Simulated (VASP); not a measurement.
# TlS (Pm-3m) in VASP: single point with r2SCAN

Aim: the single point of TlS with r2SCAN.

Everything below comes from runs of VASP 6.6.1. Logs are shortened: lines on timing, memory, paths and dates and some standing lists are left out, and cuts for length are marked.

### Step 1. The cell of the first run

It takes space group Pm-3m (No. 221, cubic). The conventional cell has a = 3.596 Å, b = 3.596 Å, c = 3.596 Å, α = 90.00°, β = 90.00°, γ = 90.00°. Within 4.1 Å of Tl (site symmetry m-3m) lie 8 S at 3.11 Å and 6 Tl at 3.60 Å. Within 4.1 Å of S (site symmetry m-3m) lie 8 Tl at 3.11 Å and 6 S at 3.60 Å.

### Step 2. Single point, r2SCAN

Input file POSCAR:

```
TlS
1.0
    3.5956350000      0.0000000000      0.0000000000
    0.0000000000      3.5956350000      0.0000000000
    0.0000000000      0.0000000000      3.5956350000
Tl S
1 1
Direct
    0.5000000000      0.5000000000      0.5000000000
    0.0000000000      0.0000000000      0.0000000000
```

Input file INCAR.step1:

```
SYSTEM = TlS
ALGO     = Normal         ! electronic algorithm
EDIFF    = 1E-4           ! SCF threshold, eV
ENCUT    = 520            ! plane-wave cutoff, eV
GGA      = PE             ! functional
ISMEAR   = 0              ! smearing method
LASPH    = .True.         ! aspherical terms in the spheres
LCHARG   = .False.        ! write CHGCAR
LREAL    = .False.        ! projectors in reciprocal space
LWAVE    = .True.         ! write WAVECAR
NBANDS   = 16             ! bands
NELM     = 60             ! most SCF steps
PREC     = Accurate       ! precision mode
SIGMA    = 0.05           ! smearing width, eV
```

Input file INCAR.step2:

```
SYSTEM = TlS
ALGO     = Normal         ! electronic algorithm
EDIFF    = 1E-6           ! SCF threshold, eV
ENCUT    = 520            ! plane-wave cutoff, eV
ISIF     = 2              ! what is computed and relaxed
ISMEAR   = 0              ! smearing method
ISTART   = 1            
LASPH    = .True.         ! aspherical terms in the spheres
LCHARG   = .False.        ! write CHGCAR
LMIXTAU  = .True.       
LREAL    = .False.        ! projectors in reciprocal space
LWAVE    = .False.        ! write WAVECAR
METAGGA  = R2SCAN         ! meta-GGA
NBANDS   = 16             ! bands
NELM     = 60             ! most SCF steps
PREC     = Accurate       ! precision mode
SIGMA    = 0.05           ! smearing width, eV
```

Input file KPOINTS:

```
k-points
0
Gamma
  6 6 6
  0 0 0
```

Potentials or basis: VASP PAW PBE potentials, release 64 (Tl_d, S).

The run is started by

```
$ cat potpaw_PBE.64/Tl_d/POTCAR potpaw_PBE.64/S/POTCAR > POTCAR
$ cp INCAR.step1 INCAR
$ mpirun -np 1 vasp_std > vasp.out
$ cp INCAR.step2 INCAR
$ mpirun -np 1 vasp_std > vasp.out
```

OUTCAR:

```text
SYSTEM = TlS
   EDIFF = 1E-6
   ENCUT = 520
   ISIF = 2
   ISMEAR = 0
   ISTART = 1
   LASPH = .True.
   LREAL = .False.
   METAGGA = R2SCAN
   NELM = 60
   PREC = Accurate

 ion  position               nearest neighbor table
   1  0.500  0.500  0.500-   2 3.11   2 3.11   2 3.11   2 3.11   2 3.11   2 3.11   2 3.11   2 3.11

   2  0.000  0.000  0.000-   1 3.11   1 3.11   1 3.11   1 3.11   1 3.11   1 3.11   1 3.11   1 3.11

  LATTYP: Found a simple cubic cell.
 ALAT       =     3.5956350000

  Lattice vectors:

 A1 = (   3.5956350000,   0.0000000000,   0.0000000000)
 A2 = (   0.0000000000,   3.5956350000,   0.0000000000)
 A3 = (   0.0000000000,   0.0000000000,   3.5956350000)

Analysis of symmetry for initial positions (statically):
=====================================================================
 Subroutine PRICEL returns:
 Original cell was already a primitive cell.

 Routine SETGRP: Setting up the symmetry group for a
 simple cubic supercell.

 Subroutine GETGRP returns: Found 48 space group operations
 (whereof 48 operations were pure point group operations)
 out of a pool of 48 trial point group operations.

The static configuration has the point symmetry O_h .

Analysis of symmetry for dynamics (positions and initial velocities):
=====================================================================
 Subroutine PRICEL returns:
 Original cell was already a primitive cell.

 Routine SETGRP: Setting up the symmetry group for a
 simple cubic supercell.

 Subroutine GETGRP returns: Found 48 space group operations
 (whereof 48 operations were pure point group operations)
 out of a pool of 48 trial point group operations.

The dynamic configuration has the point symmetry O_h .

 Subroutine INISYM returns: Found 48 space group operations
 (whereof 48 operations are pure point group operations),
 and found     1 'primitive' translations

----------------------------------------------------------------------------------------

                                     Primitive cell

  volume of cell :      46.4865

  direct lattice vectors                    reciprocal lattice vectors
     3.595635000  0.000000000  0.000000000     0.278114992  0.000000000  0.000000000
     0.000000000  3.595635000  0.000000000     0.000000000  0.278114992  0.000000000
     0.000000000  0.000000000  3.595635000     0.000000000  0.000000000  0.278114992

  length of vectors
     3.595635000  3.595635000  3.595635000     0.278114992  0.278114992  0.278114992

  position of ions in fractional coordinates (direct lattice)
     0.500000000  0.500000000  0.500000000
     0.000000000  0.000000000  0.000000000

  ion indices of the primitive-cell ions
   primitive index   ion index
                 1           1
                 2           2

----------------------------------------------------------------------------------------

 KPOINTS: k-points

Automatic generation of k-mesh.
 Grid dimensions read from file:
 generate k-points for:    6    6    6

 Generating k-lattice:

  Cartesian coordinates                     Fractional coordinates (reciprocal lattice)
     0.046352499  0.000000000  0.000000000     0.166666667  0.000000000  0.000000000
     0.000000000  0.046352499  0.000000000     0.000000000  0.166666667  0.000000000
     0.000000000  0.000000000  0.046352499     0.000000000  0.000000000  0.166666667

  Length of vectors
     0.046352499  0.046352499  0.046352499

  Shift w.r.t. Gamma in fractional coordinates (k-lattice)
     0.000000000  0.000000000  0.000000000

 Subroutine IBZKPT returns following result:
 ===========================================

 Found     20 irreducible k-points:

 Following reciprocal coordinates:
            Coordinates               Weight
  0.000000  0.000000  0.000000      1.000000
  0.166667  0.000000  0.000000      6.000000
  0.333333  0.000000  0.000000      6.000000
  0.500000  0.000000  0.000000      3.000000
  0.166667  0.166667  0.000000     12.000000
  0.333333  0.166667  0.000000     24.000000
[... 12 lines left out ...]
  0.500000  0.500000  0.333333      6.000000
  0.500000  0.500000  0.500000      1.000000
   k-points           NKPTS =     20   k-points in BZ     NKDIM =     20   number of bands    NBANDS=     16
   number of dos      NEDOS =    301   number of ions     NIONS =      2
   total plane-waves  NPLWV =  21952
   dimension x,y,z NGX =    28 NGY =   28 NGZ =   28
   dimension x,y,z NGXF=    56 NGYF=   56 NGZF=   56
   ions per type =               1   1
   NGX,Y,Z   is equivalent  to a cutoff of  12.95, 12.95, 12.95 a.u.
   NGXF,Y,Z  is equivalent  to a cutoff of  25.89, 25.89, 25.89 a.u.
 SYSTEM =  TlS
   PREC   = accura    normal or accurate (medium, high low for compatibility)
   ISTART =      1    job   : 0-new  1-cont  2-samecut
   ICHARG =      0    charge: 1-file 2-atom 10-const
   ISPIN  =      1    spin polarized calculation?
   LNONCOLLINEAR =      F non collinear calculations
   LSORBIT =      F    spin-orbit coupling
   LASPH  =      T    aspherical Exc in radial PAW
   ENCUT  =  520.0 eV  38.22 Ry    6.18 a.u.   6.69  6.69  6.69*2*pi/ulx,y,z
   NELM   =     60;   NELMIN=  2; NELMDL=  0     # of ELM steps
   EDIFF  = 0.1E-05   stopping-criterion for ELM
   LREAL  =      F    real-space projection
   EDIFFG = 0.1E-04   stopping-criterion for IOM
   NSW    =      0    number of steps for IOM
   IBRION =     -1    ionic relax: 0-MD 1-quasi-New 2-CG
   NFREE  =      0    steps in history (QN), initial steepest desc. (CG)
   ISIF   =      2    stress and relaxation
   ISYM   =      2    0-nonsym 1-usesym 2-fastsym
   POTIM  = 0.5000    time-step for ionic-motion
   TEBEG  =    0.0;   TEEND  =   0.0 temperature during run
   PSTRESS=    0.0 pullay stress
   NELECT =      19.0000    total number of electrons
   NUPDOWN=      -1.0000    fix difference up-down
   EMIN   =  10.00;   EMAX   =-10.00  energy-range for DOS
   EFERMI =   0.00;   METHOD = LEGACY
   ISMEAR =     0;   SIGMA  =   0.05  broadening in eV -4-tet -1-fermi 0-gaus
   EFERMI_NEDOS =   21; number of points for ismear=-14 and -15
   IALGO  =     38    algorithm
   IMIX   =      4    mixing-type and parameters
     AMIX     =   0.40;   BMIX     =  1.00
     AMIX_MAG =   1.60;   BMIX_MAG =  1.00
  volume/ion in A,a.u.               =      23.24       156.85
  Fermi-wavevector in a.u.,A,eV,Ry     =   1.214928  2.295880 20.082870  1.476049
  Thomas-Fermi vector in A             =   2.350331
   LORBIT       =      0    0 simple, 1 ext, 2 COOP (PROOUT), +10 PAW based schemes
   METAGGA = R2SCAN    functional components
   LHFCALC =     F    Hartree Fock is set to
   AEXX    =    0.0000 exact exchange contribution
   IVDW    =     0    specifies the selected vdW correction
   LEPSILON=     F    determine dielectric tensor
   LRPA    =     F    only Hartree local field effects (RPA)
 non-spin polarized calculation
 Gauss-broadening in eV      SIGMA  =   0.05
  energy-cutoff  :      520.00
  volume of cell :       46.49
 maximum number of plane-waves:      1273
 NGX is ok and might be reduce to    28
   NGX = 13   NGY = 13   NGZ = 13

 number of electron      18.9999995 magnetization

 Free energy of the ion-electron system (eV)
  ---------------------------------------------------
  ext. energy  EPLUGINS =         0.00000000
  ---------------------------------------------------
  free energy    TOTEN  =       -61.25314110 eV

  energy without entropy =      -61.25032611  energy(sigma->0) =      -61.25173360

 E-fermi :   5.0997     XC(G=0): -10.8138

 val. band max:        5.0968200018   @ k =   0.5000   0.5000   0.0000
 cond. band min:       5.2168551355   @ k =   0.5000   0.1667   0.1667
 fundamental gap:      0.1200351336
 Fermi energy:         5.0996803527

 k-point     1 :       0.0000    0.0000    0.0000
  band No.  band energies     occupation
      1      -8.0687      2.00000
      2      -6.0387      2.00000
      3      -6.0387      2.00000
      4      -5.6293      2.00000
      5      -5.6293      2.00000
      6      -5.6293      2.00000
[... 8 lines left out ...]
     15      14.8766      0.00000
     16      19.6223      0.00000

 k-point     2 :       0.1667    0.0000    0.0000
  band No.  band energies     occupation
      1      -7.8696      2.00000
      2      -6.0310      2.00000
      3      -5.9674      2.00000
      4      -5.6691      2.00000
      5      -5.6691      2.00000
      6      -5.6253      2.00000
[... 8 lines left out ...]
     15      14.9939      0.00000
     16      19.5477      0.00000

 k-point     3 :       0.3333    0.0000    0.0000
  band No.  band energies     occupation
      1      -7.3933      2.00000
      2      -6.0155      2.00000
      3      -5.8368      2.00000
      4      -5.7465      2.00000
      5      -5.7465      2.00000
      6      -5.6173      2.00000
[... 8 lines left out ...]
     15      17.7892      0.00000
     16      18.3016      0.00000

 k-point     4 :       0.5000    0.0000    0.0000
  band No.  band energies     occupation
      1      -7.0905      2.00000
      2      -6.0077      2.00000
      3      -5.7895      2.00000
      4      -5.7844      2.00000
      5      -5.7844      2.00000
      6      -5.6133      2.00000
[... 8 lines left out ...]
     15      17.5452      0.00000
     16      19.3278      0.00000
[... 248 lines left out ...]
 k-point    18 :       0.5000    0.3333    0.3333
  band No.  band energies     occupation
      1      -6.8190      2.00000
      2      -5.9385      2.00000
      3      -5.8792      2.00000
      4      -5.6348      2.00000
      5      -5.5484      2.00000
      6      -5.3088      2.00000
[... 8 lines left out ...]
     15      18.2236      0.00000
     16      19.5676      0.00000

 k-point    19 :       0.5000    0.5000    0.3333
  band No.  band energies     occupation
      1      -6.6557      2.00000
      2      -5.9317      2.00000
      3      -5.9317      2.00000
      4      -5.5905      2.00000
      5      -5.4949      2.00000
      6      -5.4499      2.00000
[... 8 lines left out ...]
     15      20.4945      0.00000
     16      20.4945      0.00000

 k-point    20 :       0.5000    0.5000    0.5000
  band No.  band energies     occupation
      1      -6.0858      2.00000
      2      -5.9917      2.00000
      3      -5.9917      2.00000
      4      -5.9917      2.00000
      5      -5.4930      2.00000
      6      -5.4930      2.00000
[... 8 lines left out ...]
     15      21.6788      0.00000
     16      21.6788      0.00000

------------------------ aborting loop because EDIFF is reached ----------------------------------------

  FORCE on cell =-STRESS in cart. coord.  units (eV):
  Direction    XX          YY          ZZ          XY          YZ          ZX
  --------------------------------------------------------------------------------------
  -------------------------------------------------------------------------------------
  Total       -0.3512346     -0.3512346     -0.3512346     -0.0000000      0.0000000      0.0000000
  in kB      -12.1054538    -12.1054538    -12.1054538     -0.0000000      0.0000000      0.0000000
  external PRESSURE =     -12.1054538 kB  Pullay stress =       0.0000000 kB

 VOLUME and BASIS-vectors are now :
 -----------------------------------------------------------------------------
  energy-cutoff  :      520.00
  volume of cell :       46.49
      direct lattice vectors                 reciprocal lattice vectors
     3.595635000  0.000000000  0.000000000     0.278114992  0.000000000  0.000000000
     0.000000000  3.595635000  0.000000000     0.000000000  0.278114992  0.000000000
     0.000000000  0.000000000  3.595635000     0.000000000  0.000000000  0.278114992

 POSITION                                       TOTAL-FORCE (eV/Angst)
 -----------------------------------------------------------------------------------
      1.79782      1.79782      1.79782         0.000000      0.000000      0.000000
      0.00000      0.00000      0.00000         0.000000      0.000000      0.000000
 -----------------------------------------------------------------------------------
    total drift:                                0.000000      0.000000      0.000000

  FREE ENERGIE OF THE ION-ELECTRON SYSTEM (eV)
  ---------------------------------------------------
  free  energy   TOTEN  =       -61.2531410982 eV

  energy  without entropy=      -61.2503261085  energy(sigma->0) =      -61.25173360
```

It took 45 s on 1 thread of Intel Xeon 6975P-C, shared host; peak memory 0.17 GiB.

What came out:

| Property | Result |
| --- | --- |
| Free energy | -61.2531 eV |
| Pressure | -1.2 GPa |

Caveat: the PAW data sets were made with another functional, which shifts forces and pressure a little; spin-orbit coupling is left out, which moves the levels of the heavy elements.
